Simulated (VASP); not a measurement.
# LaAg: the relaxed cell at several levels, part 2 of 3

Aim: relax LaAg at several levels and hold each cell against experiment. LASPH is on for some levels and off for others; the table marks which. The start is a cell from a database of measured crystal structures.

VASP 6.6.1, plane waves and PAW; the level of theory is named at each step.

Still holding for the runs below: The k-mesh is coarse for a metal.

So far. Step 2 (Relaxation with PBEsol): It ends with forces that vanish by symmetry and a pressure of -0.02 GPa. The volume lies -0.8 % from that of the database's start, which holds the thermal and zero-point expansion of its experiment. The conventional cell has a = 3.750 Å.

### 3. Relaxation with LDA

This step: LDA; plane waves and PAW (La, Ag) (VASP 6.6.1).

LDA, the lowest rung, knows the local density alone.

INCAR

```
SYSTEM = LaAg
PREC = Accurate
ENCUT = 520
EDIFF = 1E-06
NELM = 100
ISMEAR = -1
SIGMA = 0.05
LREAL = .FALSE.
ALGO = Normal
GGA = CA
NBANDS = 17
LORBIT = 11
LWAVE = .FALSE.
LCHARG = .FALSE.
KPAR = 2
IBRION = 2
NSW = 60
ISIF = 3
EDIFFG = -0.01
```

POSCAR

```
LaAg
1.0
    3.7600000000      0.0000000000      0.0000000000
    0.0000000000      3.7600000000      0.0000000000
    0.0000000000      0.0000000000      3.7600000000
La Ag
1 1
Direct
    0.5000000000      0.5000000000      0.5000000000
    0.0000000000      0.0000000000      0.0000000000
```

KPOINTS

```
Automatic mesh
0
Gamma
7 7 7
0 0 0
```

The projector-augmented-wave data sets are La and Ag (PBE family, release 64).

The run is started by

```bash
$ mpirun -np 2 vasp_std
```

Log:

```text
[banner, memory and clock lines left out]
running    2 mpi-ranks, on    1 nodes
 distrk:  each k-point on    1 cores,    2 groups
 distr:  one band on    1 cores,    1 groups

 POSCAR found type information on POSCAR LaAg
 POSCAR found :  2 types and       2 ions
 [... a notice as in an earlier step ...]

 LDA part: xc-table for (Slater(with rela. corr.)+CA(PZ))
 , standard interpolation
 POSCAR, INCAR and KPOINTS ok, starting setup
 FFT: planning ... GRIDC
 FFT: planning ... GRID_SOFT
 FFT: planning ... GRID
 WAVECAR not read
 entering main loop
       N       E                     dE             d eps       ncg     rms          rms(c)
DAV:   1     0.165553043165E+03    0.16555E+03   -0.90609E+03   720   0.185E+03
DAV:   2     0.141262149502E+02   -0.15143E+03   -0.14483E+03   817   0.259E+02
DAV:   3    -0.949554331869E+01   -0.23622E+02   -0.22514E+02  1080   0.112E+02
DAV:   4    -0.109405662679E+02   -0.14450E+01   -0.14228E+01  1229   0.297E+01
DAV:   5    -0.109952867989E+02   -0.54721E-01   -0.54623E-01   949   0.445E+00    0.757E+00
DAV:   6    -0.100591675886E+02    0.93612E+00   -0.14065E+01  1071   0.300E+01    0.442E+00
DAV:   7    -0.986385969683E+01    0.19531E+00   -0.13610E+00  1070   0.958E+00    0.126E+00
DAV:   8    -0.984087601841E+01    0.22984E-01   -0.19005E-01  1189   0.297E+00    0.570E-01
DAV:   9    -0.983530583514E+01    0.55702E-02   -0.20046E-02  1058   0.115E+00    0.145E-01
DAV:  10    -0.983485793716E+01    0.44790E-03   -0.13275E-03  1246   0.299E-01    0.196E-02
DAV:  11    -0.983485773205E+01    0.20511E-06   -0.10811E-04  1170   0.793E-02    0.715E-03
DAV:  12    -0.983485810576E+01   -0.37371E-06   -0.37376E-06   999   0.165E-02
   1 F= -.98348581E+01 E0= -.98243502E+01  d E =-.983486E+01
 curvature:   0.00 expect dE= 0.000E+00 dE for cont linesearch  0.000E+00
 trial: gam= 0.00000 g(F)=  0.000E+00 g(S)=  0.501E-01 ort = 0.000E+00 (trialstep = 0.100E+01)
 search vector abs. value=  0.501E-01
 bond charge predicted
       N       E                     dE             d eps       ncg     rms          rms(c)
DAV:   1    -0.107652084619E+02   -0.93035E+00   -0.18547E+01   936   0.390E+01    0.601E+00
DAV:   2    -0.995802366216E+01    0.80718E+00   -0.50598E+00   883   0.223E+01    0.213E+00
DAV:   3    -0.986509630548E+01    0.92927E-01   -0.35093E-01  1128   0.616E+00    0.767E-01
DAV:   4    -0.985058203128E+01    0.14514E-01   -0.13996E-01  1161   0.288E+00    0.288E-01
DAV:   5    -0.984961286488E+01    0.96917E-03   -0.10817E-02  1111   0.956E-01    0.232E-01
DAV:   6    -0.985004505671E+01   -0.43219E-03   -0.14429E-03  1161   0.314E-01    0.126E-01
DAV:   7    -0.984994594405E+01    0.99113E-04   -0.31086E-03  1182   0.504E-01    0.259E-02
DAV:   8    -0.984993647398E+01    0.94701E-05   -0.16574E-04  1148   0.115E-01    0.988E-03
DAV:   9    -0.984993881654E+01   -0.23426E-05   -0.79566E-06  1016   0.185E-02    0.362E-03
DAV:  10    -0.984993879474E+01    0.21801E-07   -0.58666E-07   587   0.675E-03
   2 F= -.98499388E+01 E0= -.98398702E+01  d E =-.150807E-01
 trial-energy change:   -0.015081  1 .order   -0.013872   -0.050136    0.022391
 step:   0.7118(harm=  0.6913)  dis= 0.00000  next Energy=    -9.853137 (dE=-0.183E-01)
 bond charge predicted
       N       E                     dE             d eps       ncg     rms          rms(c)
DAV:   1    -0.992672028404E+01   -0.76781E-01   -0.15498E+00   944   0.113E+01    0.176E+00
DAV:   2    -0.985849346038E+01    0.68227E-01   -0.31270E-01   989   0.524E+00    0.586E-01
DAV:   3    -0.985379654836E+01    0.46969E-02   -0.19611E-02  1101   0.137E+00    0.278E-01
DAV:   4    -0.985315714183E+01    0.63941E-03   -0.34266E-03  1201   0.407E-01    0.128E-01
DAV:   5    -0.985318795780E+01   -0.30816E-04   -0.50234E-04  1196   0.189E-01    0.312E-02
DAV:   6    -0.985319342112E+01   -0.54633E-05   -0.93314E-05  1216   0.786E-02    0.158E-02
DAV:   7    -0.985319405019E+01   -0.62907E-06   -0.17892E-05  1139   0.366E-02    0.321E-03
DAV:   8    -0.985319394317E+01    0.10702E-06   -0.70975E-07   841   0.772E-03
   3 F= -.98531939E+01 E0= -.98430633E+01  d E =-.183358E-01
 curvature:  -0.34 expect dE=-0.716E-07 dE for cont linesearch -0.716E-07
 trial: gam= 0.00000 g(F)=  0.486E-67 g(S)=  0.208E-06 ort =-0.102E-03 (trialstep = 0.942E+00)
 search vector abs. value=  0.208E-06
 reached required accuracy - stopping structural energy minimisation
```

Elapsed: 14 s, on 2 MPI ranks of Intel Xeon Platinum 8488C (Sapphire Rapids), shared host; peak memory 0.3 GiB.

From OUTCAR (step 3):

```text
The static configuration has the point symmetry O_h .

 Found     20 irreducible k-points:

   NELECT =      22.0000    total number of electrons

 E-fermi :   8.6870

 k-point     1 :       0.0000    0.0000    0.0000
  band No.  band energies     occupation
    ...
      6       3.0711      2.00000
      7       3.2189      2.00000
      8       3.7956      2.00000
      9       3.7956      2.00000
     10       3.7956      2.00000
     11       8.8136      0.14708
     12       8.8136      0.14708
     13      10.3566      0.00000
     14      10.3566      0.00000
     15      10.3571      0.00000
    ...

 k-point     2 :       0.1429    0.0000    0.0000
  band No.  band energies     occupation
    ...
      6       3.2190      2.00000
      7       3.5877      2.00000
      8       3.7932      2.00000
      9       3.7932      2.00000
     10       3.8063      2.00000
     11       8.7459      0.47090
     12       8.9826      0.00540
     13      10.2221      0.00000
     14      10.3418      0.00000
     15      10.3418      0.00000
    ...

  Total        0.0016960      0.0016960      0.0016960     -0.0000000      0.0000000     -0.0000000
  in kB        0.0533738      0.0533738      0.0533738     -0.0000000      0.0000000     -0.0000000
  external PRESSURE =       0.0533738 kB  Pullay stress =       0.0000000 kB

  energy-cutoff  :      520.00
  volume of cell :       50.91
      direct lattice vectors                 reciprocal lattice vectors
     3.706266276  0.000000000 -0.000000000     0.269813318  0.000000000 -0.000000000
     0.000000000  3.706266276  0.000000000    -0.000000000  0.269813318 -0.000000000
     0.000000000  0.000000000  3.706266276     0.000000000  0.000000000  0.269813318

 POSITION                                       TOTAL-FORCE (eV/Angst)
 -----------------------------------------------------------------------------------
      1.85313      1.85313      1.85313         0.000000      0.000000      0.000000
      0.00000      0.00000      0.00000        -0.000000     -0.000000      0.000000
 -----------------------------------------------------------------------------------
    total drift:                               -0.000000      0.000000      0.000000

  FREE ENERGIE OF THE ION-ELECTRON SYSTEM (eV)
  ---------------------------------------------------
  free  energy   TOTEN  =        -9.8531939432 eV

  energy  without entropy=       -9.8329327008  energy(sigma->0) =       -9.84306332

 total charge
# of ion       s       p       d       f       tot
--------------------------------------------------
    1        2.087   5.572   0.790   0.118   8.567
    2        0.584   0.286   9.061   0.000   9.931
--------------------------------------------------
tot          2.671   5.858   9.851   0.118  18.498

[... 8 parts as in an earlier step ...]

[... 5 further parts left out ...]
```

The PAW data sets were made with PBE, though LDA sets exist; this is a small mismatch.

Relaxation path:

| step | energy less that of the first step (eV) | largest force (eV/Å) | pressure (GPa) | volume (Å³) |
| --- | --- | --- | --- | --- |
| 1 | 0.0000 | 0.0000 | -2.51 | 53.16 |
| 2 | -0.0151 | 0.0000 | 1.19 | 50.02 |
| 3 | -0.0183 | 0.0000 | 0.01 | 50.91 |

| conventional cell, symmetrised | before | after | change |
| --- | --- | --- | --- |
| a (Å) | 3.760 | 3.706 | -1.4 % |
| b (Å) | 3.760 | 3.706 | -1.4 % |
| c (Å) | 3.760 | 3.706 | -1.4 % |
| volume (Å³/atom) | 26.58 | 25.46 | -4.2 % |

Final coordinates:

```xyz
2
Lattice="3.7063 0.0000 0.0000 0.0000 3.7063 0.0000 0.0000 0.0000 3.7063" Properties=species:S:1:pos:R:3 pbc="T T T"
La    1.8531    1.8531    1.8531
Ag    0.0000    0.0000    0.0000
```

Numbers from this step:

- free energy (TOTEN): -9.853 eV
- energy at zero smearing: -9.843 eV
- Fermi energy: 8.687 eV
- pressure: 0.005337 GPa

It ends at 25.46 Å³/atom, -4.2 % from the start, with 0.01 GPa left. The conventional cell has a = 3.706 Å.

### 4. Relaxation with PBE

This step: PBE; plane waves and PAW (La, Ag) (VASP 6.6.1).

PBE, the usual starting point, adds the gradient of the density.

INCAR: that of step 3 with these lines changed.

```diff
@@ -9,3 +9,3 @@
 ALGO = Normal
-GGA = CA
+GGA = PE
 NBANDS = 17
```

POSCAR is that of step 3.

KPOINTS is that of step 3.

The run is started by

```bash
$ mpirun -np 2 vasp_std
```

Log:

```text
[banner, memory and clock lines left out]
running    2 mpi-ranks, on    1 nodes
[...]
LDA part: xc-table for (Slater+PW92), standard interpolation
 POSCAR, INCAR and KPOINTS ok, starting setup
[...]
entering main loop
       N       E                     dE             d eps       ncg     rms          rms(c)
DAV:   1     0.169637611684E+03    0.16964E+03   -0.90772E+03   720   0.185E+03
DAV:   2     0.164694751179E+02   -0.15317E+03   -0.14647E+03   817   0.260E+02
DAV:   3    -0.743695185274E+01   -0.23906E+02   -0.22816E+02  1072   0.113E+02
DAV:   4    -0.889272119458E+01   -0.14558E+01   -0.14332E+01  1229   0.305E+01
[...]
DAV:  12    -0.810471013424E+01    0.98480E-05   -0.60505E-05  1087   0.686E-02    0.124E-02
DAV:  13    -0.810470873050E+01    0.14037E-05   -0.88440E-06  1109   0.280E-02    0.224E-03
DAV:  14    -0.810470875074E+01   -0.20238E-07   -0.95538E-07   823   0.919E-03
   1 F= -.81047088E+01 E0= -.80942522E+01  d E =-.810471E+01
[...]
2 F= -.81294030E+01 E0= -.81181213E+01  d E =-.246943E-01
 trial-energy change:   -0.024694  1 .order   -0.026208   -0.075217    0.022800
 step:   0.7500(harm=  0.7674)  dis= 0.00000  next Energy=    -8.132277 (dE=-0.276E-01)
[...]
N       E                     dE             d eps       ncg     rms          rms(c)
DAV:   1    -0.821133491690E+01   -0.81932E-01   -0.16478E+00   968   0.115E+01    0.184E+00
DAV:   2    -0.813845894358E+01    0.72876E-01   -0.37469E-01   991   0.573E+00    0.627E-01
DAV:   3    -0.813298569893E+01    0.54732E-02   -0.24786E-02  1133   0.157E+00    0.270E-01
DAV:   4    -0.813214882706E+01    0.83687E-03   -0.57265E-03  1136   0.529E-01    0.981E-02
DAV:   5    -0.813217341513E+01   -0.24588E-04   -0.89618E-04  1244   0.276E-01    0.654E-02
DAV:   6    -0.813218214446E+01   -0.87293E-05   -0.29788E-04  1049   0.138E-01    0.182E-02
DAV:   7    -0.813218566990E+01   -0.35254E-05   -0.46596E-05  1164   0.596E-02    0.573E-03
DAV:   8    -0.813218671282E+01   -0.10429E-05   -0.34732E-06   931   0.169E-02    0.730E-04
DAV:   9    -0.813218669204E+01    0.20775E-07   -0.26303E-07   496   0.674E-03
   3 F= -.81321867E+01 E0= -.81210794E+01  d E =-.274779E-01
[...]
reached required accuracy - stopping structural energy minimisation
```

The job ended after 15 s (2 MPI ranks; peak memory 0.34 GiB).

OUTCAR, selected parts (step 4):

```text
  Total        0.0007432      0.0007432      0.0007432      0.0000000      0.0000000     -0.0000000
  in kB        0.0212061      0.0212061      0.0212061      0.0000000      0.0000000     -0.0000000
  external PRESSURE =       0.0212061 kB  Pullay stress =       0.0000000 kB

 POSITION                                       TOTAL-FORCE (eV/Angst)
 -----------------------------------------------------------------------------------
      1.91468      1.91468      1.91468         0.000000     -0.000000      0.000000
      0.00000      0.00000      0.00000        -0.000000      0.000000      0.000000
 -----------------------------------------------------------------------------------
    total drift:                               -0.000000      0.000000      0.000000

  FREE ENERGIE OF THE ION-ELECTRON SYSTEM (eV)
  ---------------------------------------------------
  free  energy   TOTEN  =        -8.1321866920 eV

  energy  without entropy=       -8.1099721646  energy(sigma->0) =       -8.12107943

[... 2 parts as in an earlier step ...]

[... 2 further parts left out ...]
[key lines of the parts left out:]
E-fermi :   7.9001
```

Relaxation path:

| step | energy less that of the first step (eV) | largest force (eV/Å) | pressure (GPa) | volume (Å³) |
| --- | --- | --- | --- | --- |
| 1 | 0.0000 | 0.0000 | 3.07 | 53.16 |
| 2 | -0.0247 | 0.0000 | -0.87 | 57.18 |
| 3 | -0.0275 | 0.0000 | 0.00 | 56.15 |

| conventional cell, symmetrised | before | after | change |
| --- | --- | --- | --- |
| a (Å) | 3.760 | 3.829 | +1.8 % |
| b (Å) | 3.760 | 3.829 | +1.8 % |
| c (Å) | 3.760 | 3.829 | +1.8 % |
| volume (Å³/atom) | 26.58 | 28.08 | +5.6 % |

The relaxed structure:

```xyz
2
Lattice="3.8294 0.0000 0.0000 0.0000 3.8294 0.0000 0.0000 0.0000 3.8294" Properties=species:S:1:pos:R:3 pbc="T T T"
La    1.9147    1.9147    1.9147
Ag    0.0000    0.0000    0.0000
```

It ends at 28.08 Å³/atom, +5.6 % from the start, with 0.00 GPa left. The conventional cell has a = 3.829 Å.

### 5. Relaxation with r2SCAN

This step: r2SCAN; plane waves and PAW (La, Ag) (VASP 6.6.1).

r2SCAN adds the kinetic-energy density, costs more than a GGA and is run with LASPH.

INCAR: that of step 4 with these lines changed.

```diff
@@ -9,3 +9,4 @@
 ALGO = Normal
-GGA = PE
+METAGGA = R2SCAN
+LASPH = .TRUE.
 NBANDS = 17
```

POSCAR is that of step 4.

KPOINTS is that of step 4.

The run is started by

```bash
$ mpirun -np 2 vasp_std
```

Log:

```text
[banner, memory and clock lines left out]
running    2 mpi-ranks, on    1 nodes
[...]
[... a notice as in an earlier step ...]

 LDA part: xc-table for (None), standard interpolation
 POSCAR, INCAR and KPOINTS ok, starting setup
[...]
entering main loop
       N       E                     dE             d eps       ncg     rms          rms(c)
DAV:   1     0.129067529287E+03    0.12907E+03   -0.92268E+03   712   0.188E+03
DAV:   2    -0.311621170961E+02   -0.16023E+03   -0.15338E+03   817   0.273E+02
DAV:   3    -0.578271321581E+02   -0.26665E+02   -0.25554E+02  1112   0.120E+02
DAV:   4    -0.592466354018E+02   -0.14195E+01   -0.14084E+01  1250   0.321E+01
[...]
DAV:  12    -0.516098008283E+02    0.15251E-04   -0.17975E-04  1103   0.115E-01    0.802E-03
DAV:  13    -0.516098113049E+02   -0.10477E-04   -0.12232E-05  1128   0.300E-02    0.338E-03
DAV:  14    -0.516098120384E+02   -0.73353E-06   -0.74391E-07   756   0.854E-03
   1 F= -.51609812E+02 E0= -.51601685E+02  d E =-.516098E+02
[...]
2 F= -.51624701E+02 E0= -.51615963E+02  d E =-.148891E-01
 trial-energy change:   -0.014889  1 .order   -0.015765   -0.050057    0.018527
 step:   0.7142(harm=  0.7299)  dis= 0.00000  next Energy=   -51.627369 (dE=-0.176E-01)
[...]
N       E                     dE             d eps       ncg     rms          rms(c)
DAV:   1    -0.516885084245E+02   -0.63808E-01   -0.14048E+00   952   0.107E+01    0.171E+00
DAV:   2    -0.516307076964E+02    0.57801E-01   -0.30025E-01   989   0.520E+00    0.565E-01
DAV:   3    -0.516280008530E+02    0.27068E-02   -0.16752E-02  1170   0.123E+00    0.283E-01
DAV:   4    -0.516272227998E+02    0.77805E-03   -0.64370E-03  1127   0.562E-01    0.755E-02
DAV:   5    -0.516272253745E+02   -0.25747E-05   -0.54864E-04  1183   0.215E-01    0.684E-02
DAV:   6    -0.516272962187E+02   -0.70844E-04   -0.18091E-04  1045   0.985E-02    0.230E-02
DAV:   7    -0.516273027076E+02   -0.64889E-05   -0.79111E-05  1264   0.672E-02    0.845E-03
DAV:   8    -0.516273085190E+02   -0.58114E-05   -0.38074E-05  1129   0.438E-02    0.333E-03
DAV:   9    -0.516273092055E+02   -0.68658E-06   -0.37082E-06   949   0.135E-02
   3 F= -.51627309E+02 E0= -.51618690E+02  d E =-.174972E-01
[...]
reached required accuracy - stopping structural energy minimisation
```

The job ended after 63 s (2 MPI ranks; peak memory 0.36 GiB).

From OUTCAR (step 5):

```text
  Total        0.0069337      0.0069337      0.0069337      0.0000000      0.0000000     -0.0000000
  in kB        0.2002514      0.2002514      0.2002514      0.0000000      0.0000000     -0.0000000
  external PRESSURE =       0.2002514 kB  Pullay stress =       0.0000000 kB

 POSITION                                       TOTAL-FORCE (eV/Angst)
 -----------------------------------------------------------------------------------
      1.90694      1.90694      1.90694        -0.000000      0.000000      0.000000
      0.00000      0.00000      0.00000         0.000000     -0.000000      0.000000
 -----------------------------------------------------------------------------------
    total drift:                                0.000000     -0.000000     -0.000000

  FREE ENERGIE OF THE ION-ELECTRON SYSTEM (eV)
  ---------------------------------------------------
  free  energy   TOTEN  =       -51.6273092055 eV

  energy  without entropy=      -51.6100711436  energy(sigma->0) =      -51.61869017

[... 2 parts as in an earlier step ...]

[... 2 further parts left out ...]
[key lines of the parts left out:]
E-fermi :   8.1380
```

Relaxation path:

| step | energy less that of the first step (eV) | largest force (eV/Å) | pressure (GPa) | volume (Å³) |
| --- | --- | --- | --- | --- |
| 1 | 0.0000 | 0.0000 | 2.51 | 53.16 |
| 2 | -0.0149 | 0.0000 | -0.87 | 56.42 |
| 3 | -0.0175 | 0.0000 | 0.02 | 55.48 |

| conventional cell, symmetrised | before | after | change |
| --- | --- | --- | --- |
| a (Å) | 3.760 | 3.814 | +1.4 % |
| b (Å) | 3.760 | 3.814 | +1.4 % |
| c (Å) | 3.760 | 3.814 | +1.4 % |
| volume (Å³/atom) | 26.58 | 27.74 | +4.4 % |

Final coordinates:

```cif
data_structure
_symmetry_space_group_name_H-M 'P 1'
_symmetry_Int_Tables_number 1
_cell_length_a 3.8139
_cell_length_b 3.8139
_cell_length_c 3.8139
_cell_angle_alpha 90.000
_cell_angle_beta 90.000
_cell_angle_gamma 90.000
_cell_volume 55.48
loop_
_atom_site_label
_atom_site_type_symbol
_atom_site_fract_x
_atom_site_fract_y
_atom_site_fract_z
_atom_site_occupancy
La1 La 0.50000 0.50000 0.50000 1
Ag2 Ag 0.00000 0.00000 0.00000 1
```

It ends at 27.74 Å³/atom, +4.4 % from the start, with 0.02 GPa left. The conventional cell has a = 3.814 Å.

(Continued in part 3 of 3.)

[Lines on the potential files, build, host, timing and source positions are cut from VASP's logs without a mark.]

[Logs are printed without paths, hosts, clocks, repeated set-up lines and the standing remarks that a program may print on its own settings, such as how far it seeks lower states.]

[Hosts, paths, dates, database ids (printed as entryN), source tags and the programs' standing remarks are cut or masked in the printed files.]

[A measured line is paired with the nearest computed mode of its activity, which favours agreement.]

[In band tables of VASP the shares of atoms and orbitals are scaled to a sum of 1 inside the atoms' spheres.]
